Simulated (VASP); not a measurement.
# TePd (P6_3/mmc) in VASP: notebook

TePd is run at these levels: r2SCAN; tasks: single point.

Everything below comes from runs of VASP 6.6.1. Logs are shortened: lines on timing, memory, paths and dates and some standing lists are left out, and cuts for length are marked.

## (1) The cell of the first run

It takes space group P6_3/mmc (No. 194, hexagonal). The conventional cell has a = 4.152 Å, b = 4.152 Å, c = 5.672 Å, α = 90.00°, β = 90.00°, γ = 120.00°. Te (site symmetry -6m2) has 6 Pd at 2.79 Å and 6 Te at 3.71 Å within 3.8 Å. Within 3.7 Å of Pd (site symmetry -3m) lie 6 Te at 2.79 Å and 2 Pd at 2.84 Å.

## (2) Single point, r2SCAN

The input, POSCAR:

```
TePd
1.0
    4.1520982337      0.0000000000      0.0000000000
   -2.0760491169      3.5958225494      0.0000000000
    0.0000000000      0.0000000000      5.6719000000
Te Pd
2 2
Direct
    0.3333333333      0.6666666667      0.2500000000
    0.6666666667      0.3333333333      0.7500000000
    0.0000000000      0.0000000000      0.0000000000
    0.0000000000      0.0000000000      0.5000000000
```

The input, INCAR.step1:

```
PREC = Accurate
ENCUT = 520
ISMEAR = 0
SIGMA = 0.1
LREAL = F
LASPH = T
NELM = 100
NBANDS = 24
GGA = PE
ALGO = Normal
EDIFF = 1E-4
LWAVE = T
LCHARG = F
```

The input, INCAR.step2:

```
PREC = Accurate
ENCUT = 520
EDIFF = 1E-6
ISMEAR = 0
SIGMA = 0.1
LREAL = F
LASPH = T
NELM = 100
ALGO = Normal
ISIF = 2
LWAVE = F
LCHARG = F
METAGGA = R2SCAN
LMIXTAU = T
NBANDS = 24
ISTART = 1
```

The input, KPOINTS:

```
Automatic mesh
0
Gamma
  12 12 8
```

Potentials or basis: VASP PAW PBE potentials, release 64 (Te, Pd).

Command:

```console
> cat potpaw_PBE.64/Te/POTCAR potpaw_PBE.64/Pd/POTCAR > POTCAR
> cp INCAR.step1 INCAR
> mpirun -np 1 vasp_std > vasp.out
> cp INCAR.step2 INCAR
> mpirun -np 1 vasp_std > vasp.out
```

OUTCAR:

```text
PREC = Accurate
   ENCUT = 520
   EDIFF = 1E-6
   ISMEAR = 0
   LREAL = F
   LASPH = T
   NELM = 100
   ISIF = 2
   METAGGA = R2SCAN
   ISTART = 1

 ion  position               nearest neighbor table
   1  0.333  0.667  0.250-   3 2.79   4 2.79   3 2.79   4 2.79   3 2.79   4 2.79
   2  0.667  0.333  0.750-   3 2.79   4 2.79   3 2.79   4 2.79   3 2.79   4 2.79
   3  0.000  0.000  0.000-   1 2.79   2 2.79   2 2.79   1 2.79   2 2.79   1 2.79   4 2.84   4 2.84

   4  0.000  0.000  0.500-   1 2.79   2 2.79   2 2.79   1 2.79   2 2.79   1 2.79   3 2.84   3 2.84

  LATTYP: Found a hexagonal cell.
 ALAT       =     4.1520982337
 C/A-ratio  =     1.3660322277

  Lattice vectors:

 A1 = (   4.1520982337,   0.0000000000,   0.0000000000)
 A2 = (  -2.0760491169,   3.5958225494,   0.0000000000)
 A3 = (   0.0000000000,   0.0000000000,   5.6719000000)

Analysis of symmetry for initial positions (statically):
=====================================================================
 Subroutine PRICEL returns:
 Original cell was already a primitive cell.

 Routine SETGRP: Setting up the symmetry group for a
 hexagonal supercell.

 Subroutine GETGRP returns: Found 24 space group operations
 (whereof 12 operations were pure point group operations)
 out of a pool of 24 trial point group operations.

The static configuration has the point symmetry D_3d.
 The point group associated with its full space group is D_6h.

Analysis of symmetry for dynamics (positions and initial velocities):
=====================================================================
 Subroutine PRICEL returns:
 Original cell was already a primitive cell.

 Routine SETGRP: Setting up the symmetry group for a
 hexagonal supercell.

 Subroutine GETGRP returns: Found 24 space group operations
 (whereof 12 operations were pure point group operations)
 out of a pool of 24 trial point group operations.

The dynamic configuration has the point symmetry D_3d.
 The point group associated with its full space group is D_6h.

 Subroutine INISYM returns: Found 24 space group operations
 (whereof 12 operations are pure point group operations),
 and found     1 'primitive' translations

----------------------------------------------------------------------------------------

                                     Primitive cell

  volume of cell :      84.6826

  direct lattice vectors                    reciprocal lattice vectors
     4.152098234  0.000000000  0.000000000     0.240842086  0.139050243  0.000000000
    -2.076049117  3.595822549  0.000000000     0.000000000  0.278100486  0.000000000
     0.000000000  0.000000000  5.671900000     0.000000000  0.000000000  0.176307763

  length of vectors
     4.152098234  4.152098234  5.671900000     0.278100486  0.278100486  0.176307763

  position of ions in fractional coordinates (direct lattice)
     0.333333333  0.666666667  0.250000000
     0.666666667  0.333333333  0.750000000
     0.000000000  0.000000000  0.000000000
     0.000000000  0.000000000  0.500000000

  ion indices of the primitive-cell ions
   primitive index   ion index
                 1           1
                 2           2
                 3           3
                 4           4

----------------------------------------------------------------------------------------

 KPOINTS: Automatic mesh

Automatic generation of k-mesh.
 Grid dimensions read from file:
 generate k-points for:   12   12    8

 Generating k-lattice:

  Cartesian coordinates                     Fractional coordinates (reciprocal lattice)
     0.020070174  0.011587520  0.000000000     0.083333333  0.000000000  0.000000000
     0.000000000  0.023175041  0.000000000     0.000000000  0.083333333  0.000000000
     0.000000000  0.000000000  0.022038470     0.000000000  0.000000000  0.125000000

  Length of vectors
     0.023175041  0.023175041  0.022038470

  Shift w.r.t. Gamma in fractional coordinates (k-lattice)
     0.000000000  0.000000000  0.000000000

 Subroutine IBZKPT returns following result:
 ===========================================

 Found     95 irreducible k-points:

 Following reciprocal coordinates:
            Coordinates               Weight
  0.000000  0.000000  0.000000      1.000000
  0.083333  0.000000  0.000000      6.000000
  0.166667  0.000000  0.000000      6.000000
  0.250000  0.000000  0.000000      6.000000
  0.333333  0.000000  0.000000      6.000000
  0.416667  0.000000  0.000000      6.000000
[... 16 lines left out ...]
  0.250000  0.000000  0.125000     12.000000
  0.333333  0.000000  0.125000     12.000000
 [... further k-points ...]
   k-points           NKPTS =     95   k-points in BZ     NKDIM =     95   number of bands    NBANDS=     24
   number of dos      NEDOS =    301   number of ions     NIONS =      4
   total plane-waves  NPLWV =  43008
   dimension x,y,z NGX =    32 NGY =   32 NGZ =   42
   dimension x,y,z NGXF=    64 NGYF=   64 NGZF=   84
   ions per type =               2   2
   NGX,Y,Z   is equivalent  to a cutoff of  12.81, 12.81, 12.31 a.u.
   NGXF,Y,Z  is equivalent  to a cutoff of  25.62, 25.62, 24.62 a.u.
 SYSTEM =  unknown system
   PREC   = accura    normal or accurate (medium, high low for compatibility)
   ISTART =      1    job   : 0-new  1-cont  2-samecut
   ICHARG =      0    charge: 1-file 2-atom 10-const
   ISPIN  =      1    spin polarized calculation?
   LNONCOLLINEAR =      F non collinear calculations
   LSORBIT =      F    spin-orbit coupling
   LASPH  =      T    aspherical Exc in radial PAW
   ENCUT  =  520.0 eV  38.22 Ry    6.18 a.u.   7.72  7.72 10.55*2*pi/ulx,y,z
   NELM   =    100;   NELMIN=  2; NELMDL=  0     # of ELM steps
   EDIFF  = 0.1E-05   stopping-criterion for ELM
   LREAL  =      F    real-space projection
   EDIFFG = 0.1E-04   stopping-criterion for IOM
   NSW    =      0    number of steps for IOM
   IBRION =     -1    ionic relax: 0-MD 1-quasi-New 2-CG
   NFREE  =      0    steps in history (QN), initial steepest desc. (CG)
   ISIF   =      2    stress and relaxation
   ISYM   =      2    0-nonsym 1-usesym 2-fastsym
   POTIM  = 0.5000    time-step for ionic-motion
   TEBEG  =    0.0;   TEEND  =   0.0 temperature during run
   PSTRESS=    0.0 pullay stress
   NELECT =      32.0000    total number of electrons
   NUPDOWN=      -1.0000    fix difference up-down
   EMIN   =  10.00;   EMAX   =-10.00  energy-range for DOS
   EFERMI =   0.00;   METHOD = LEGACY
   ISMEAR =     0;   SIGMA  =   0.10  broadening in eV -4-tet -1-fermi 0-gaus
   EFERMI_NEDOS =   21; number of points for ismear=-14 and -15
   IALGO  =     38    algorithm
   IMIX   =      4    mixing-type and parameters
     AMIX     =   0.40;   BMIX     =  1.00
     AMIX_MAG =   1.60;   BMIX_MAG =  1.00
  volume/ion in A,a.u.               =      21.17       142.87
  Fermi-wavevector in a.u.,A,eV,Ry     =   1.183568  2.236620 19.059504  1.400834
  Thomas-Fermi vector in A             =   2.319800
   LORBIT       =      0    0 simple, 1 ext, 2 COOP (PROOUT), +10 PAW based schemes
   METAGGA = R2SCAN    functional components
   LHFCALC =     F    Hartree Fock is set to
   AEXX    =    0.0000 exact exchange contribution
   IVDW    =     0    specifies the selected vdW correction
   LEPSILON=     F    determine dielectric tensor
   LRPA    =     F    only Hartree local field effects (RPA)
 non-spin polarized calculation
 Gauss-broadening in eV      SIGMA  =   0.10
  energy-cutoff  :      520.00
  volume of cell :       84.68
 maximum number of plane-waves:      2331
 NGX is ok and might be reduce to    32
   NGX = 15   NGY = 15   NGZ = 21

 number of electron      31.9999994 magnetization

 Free energy of the ion-electron system (eV)
  ---------------------------------------------------
  ext. energy  EPLUGINS =         0.00000000
  ---------------------------------------------------
  free energy    TOTEN  =       -98.15216088 eV

  energy without entropy =      -98.13919669  energy(sigma->0) =      -98.14567879

 E-fermi :   9.1485     XC(G=0): -11.7878

 val. band max:        9.1440143331   @ k =   0.3333   0.1667   0.2500
 cond. band min:       9.1536290597   @ k =   0.3333   0.2500   0.0000
 fundamental gap:      0.0096147267
 Fermi energy:         9.1485236616

 k-point     1 :       0.0000    0.0000    0.0000
  band No.  band energies     occupation
      1      -4.8909      2.00000
      2      -2.3809      2.00000
      3       2.3113      2.00000
      4       3.4090      2.00000
      5       3.4090      2.00000
      6       4.4833      2.00000
[... 16 lines left out ...]
     23      17.6605      0.00000
     24      17.6605      0.00000

 k-point     2 :       0.0833    0.0000    0.0000
  band No.  band energies     occupation
      1      -4.8245      2.00000
      2      -2.4071      2.00000
      3       2.4021      2.00000
      4       3.4343      2.00000
      5       3.4771      2.00000
      6       4.4631      2.00000
[... 16 lines left out ...]
     23      16.7654      0.00000
     24      17.1246      0.00000

 k-point     3 :       0.1667    0.0000    0.0000
  band No.  band energies     occupation
      1      -4.6310      2.00000
      2      -2.4810      2.00000
      3       2.6683      2.00000
      4       3.5010      2.00000
      5       3.6669      2.00000
      6       4.3404      2.00000
[... 16 lines left out ...]
     23      15.7812      0.00000
     24      16.2783      0.00000

 k-point     4 :       0.2500    0.0000    0.0000
  band No.  band energies     occupation
      1      -4.3291      2.00000
      2      -2.5932      2.00000
      3       3.0865      2.00000
      4       3.5815      2.00000
      5       3.7334      2.00000
      6       4.0666      2.00000
[... 16 lines left out ...]
     23      15.8491      0.00000
     24      16.8646      0.00000

 k-point     5 :       0.3333    0.0000    0.0000
  band No.  band energies     occupation
      1      -3.9551      2.00000
      2      -2.7386      2.00000
      3       3.0522      2.00000
      4       3.5902      2.00000
      5       3.6379      2.00000
      6       4.3616      2.00000
[... 451 lines left out ...]
 k-point    22 :       0.1667    0.0000    0.1250
  band No.  band energies     occupation
      1      -4.5722      2.00000
      2      -2.6061      2.00000
      3       2.7410      2.00000
      4       3.5547      2.00000
      5       3.8322      2.00000
      6       4.3992      2.00000
[... 16 lines left out ...]
     23      15.7162      0.00000
     24      16.4036      0.00000

 k-point    23 :       0.2500    0.0000    0.1250
  band No.  band energies     occupation
      1      -4.2767      2.00000
      2      -2.6794      2.00000
      3       2.9895      2.00000
      4       3.6311      2.00000
      5       3.8111      2.00000
      6       4.2480      2.00000
[... 16 lines left out ...]
     23      16.2947      0.00000
     24      16.9518      0.00000

 k-point    24 :       0.3333    0.0000    0.1250
  band No.  band energies     occupation
      1      -3.9127      2.00000
      2      -2.7876      2.00000
      3       2.9929      2.00000
      4       3.4419      2.00000
      5       3.6836      2.00000
      6       4.5800      2.00000
[... 16 lines left out ...]
     23      16.8060      0.00000
     24      18.1157      0.00000

 [... further k-points ...]
[... 5 lines left out ...]
  --------------------------------------------------------------------------------------
  -------------------------------------------------------------------------------------
  Total        1.5598545      1.5598545      1.7107207     -0.0000000      0.0000000      0.0000000
  in kB       29.5121090     29.5121090     32.3664633     -0.0000000      0.0000000      0.0000000
  external PRESSURE =      30.4635605 kB  Pullay stress =       0.0000000 kB

 VOLUME and BASIS-vectors are now :
 -----------------------------------------------------------------------------
  energy-cutoff  :      520.00
  volume of cell :       84.68
      direct lattice vectors                 reciprocal lattice vectors
     4.152098234  0.000000000  0.000000000     0.240842086  0.139050243  0.000000000
    -2.076049117  3.595822549  0.000000000     0.000000000  0.278100486  0.000000000
     0.000000000  0.000000000  5.671900000     0.000000000  0.000000000  0.176307763

 POSITION                                       TOTAL-FORCE (eV/Angst)
 -----------------------------------------------------------------------------------
     -0.00000      2.39722      1.41797        -0.000000      0.000000      0.000000
      2.07605      1.19861      4.25392         0.000000     -0.000000      0.000000
      0.00000      0.00000      0.00000         0.000000      0.000000      0.000000
      0.00000      0.00000      2.83595         0.000000      0.000000      0.000000
 -----------------------------------------------------------------------------------
    total drift:                               -0.000000      0.000000      0.000000

  FREE ENERGIE OF THE ION-ELECTRON SYSTEM (eV)
  ---------------------------------------------------
  free  energy   TOTEN  =       -98.1521608773 eV

  energy  without entropy=      -98.1391966935  energy(sigma->0) =      -98.14567879
```

Wall time 6.7 min (1 thread of Intel Xeon Platinum 8124M at 3.00GHz (Skylake/Cascade Lake), shared host); peak memory 0.34 GiB.

What came out:

```
Free energy            : -98.1522 eV
Pressure               : 3.0 GPa
Band gap on the k mesh : zero (bands 16 and 17 overlap by 1.27 eV)
```

Stress tensor (GPa, compression positive):
```
2.95 0.00 0.00
0.00 2.95 0.00
0.00 0.00 3.24
```

Caveat: the cell stands under pressure; the PAW data sets were made with another functional, which shifts forces and pressure a little; spin-orbit coupling is left out, which moves the levels of the heavy elements.

## (3) Single point, r2SCAN

POSCAR is that of step 2.

The input, INCAR.step1:

```
  PREC = Accurate
  ENCUT = 520
  ISMEAR = 0
  SIGMA = 0.1
  LREAL = F
  LASPH = T
  NELM = 100
  NBANDS = 24
  GGA = PE
  ALGO = Normal
  EDIFF = 1E-4
  LWAVE = T
  LCHARG = F
```

The input, INCAR.step2:

```
  PREC = Accurate
  ENCUT = 520
  EDIFF = 1E-6
  ISMEAR = 0
  SIGMA = 0.1
  LREAL = F
  LASPH = T
  NELM = 100
  ALGO = Normal
  ISIF = 2
  LWAVE = F
  LCHARG = T
  METAGGA = R2SCAN
  LMIXTAU = T
  LELF = T
  LVHAR = T
  NBANDS = 24
  ISTART = 1
```

The input, KPOINTS:

```
Automatic mesh
0
Gamma
  6 6 4
```

Potentials or basis: VASP PAW PBE potentials, release 64 (Te, Pd).

Command:

```console
> cat potpaw_PBE.64/Te/POTCAR potpaw_PBE.64/Pd/POTCAR > POTCAR
> cp INCAR.step1 INCAR
> mpirun -np 1 vasp_std > vasp.out
> cp INCAR.step2 INCAR
> mpirun -np 1 vasp_std > vasp.out
```

It took 2.5 min on 1 thread of Intel Xeon Platinum 8124M at 3.00GHz (Skylake/Cascade Lake), shared host; peak memory 0.23 GiB.

Results (log left out):

- Free energy: -98.1319 eV
- Pressure: 2.9 GPa
- Band gap on the k mesh: zero (bands 16 and 17 overlap by 1.27 eV)

Stress tensor (GPa, compression positive):
```
2.83 0.00 0.00
0.00 2.83 0.00
0.00 0.00 3.06
```

Levels at points of the mesh, in eV from the Fermi level:
| k point | band 13 | band 14 | band 15 | band 16 | band 17 | band 18 | band 19 | band 20 |
| --- | --- | --- | --- | --- | --- | --- | --- | --- |
| (0.00, 0.00, 0.00) | -1.17 | -1.17 | -0.34 | 0.48 | 1.87 | 1.87 | 2.77 | 3.99 |
| (0.50, 0.00, 0.00) | -2.44 | -2.27 | -2.27 | -1.51 | 0.89 | 2.34 | 4.22 | 4.46 |
| (0.00, 0.00, 0.50) | -1.83 | -1.83 | 0.89 | 0.89 | 0.89 | 0.89 | 4.93 | 4.93 |
| (0.50, 0.00, 0.50) | -2.74 | -2.74 | -0.43 | -0.43 | 0.56 | 0.56 | 3.72 | 3.72 |

Caveat: the PAW data sets were made with another functional, which shifts forces and pressure a little; spin-orbit coupling is left out, which moves the levels of the heavy elements.

[end of part 1 of 2]
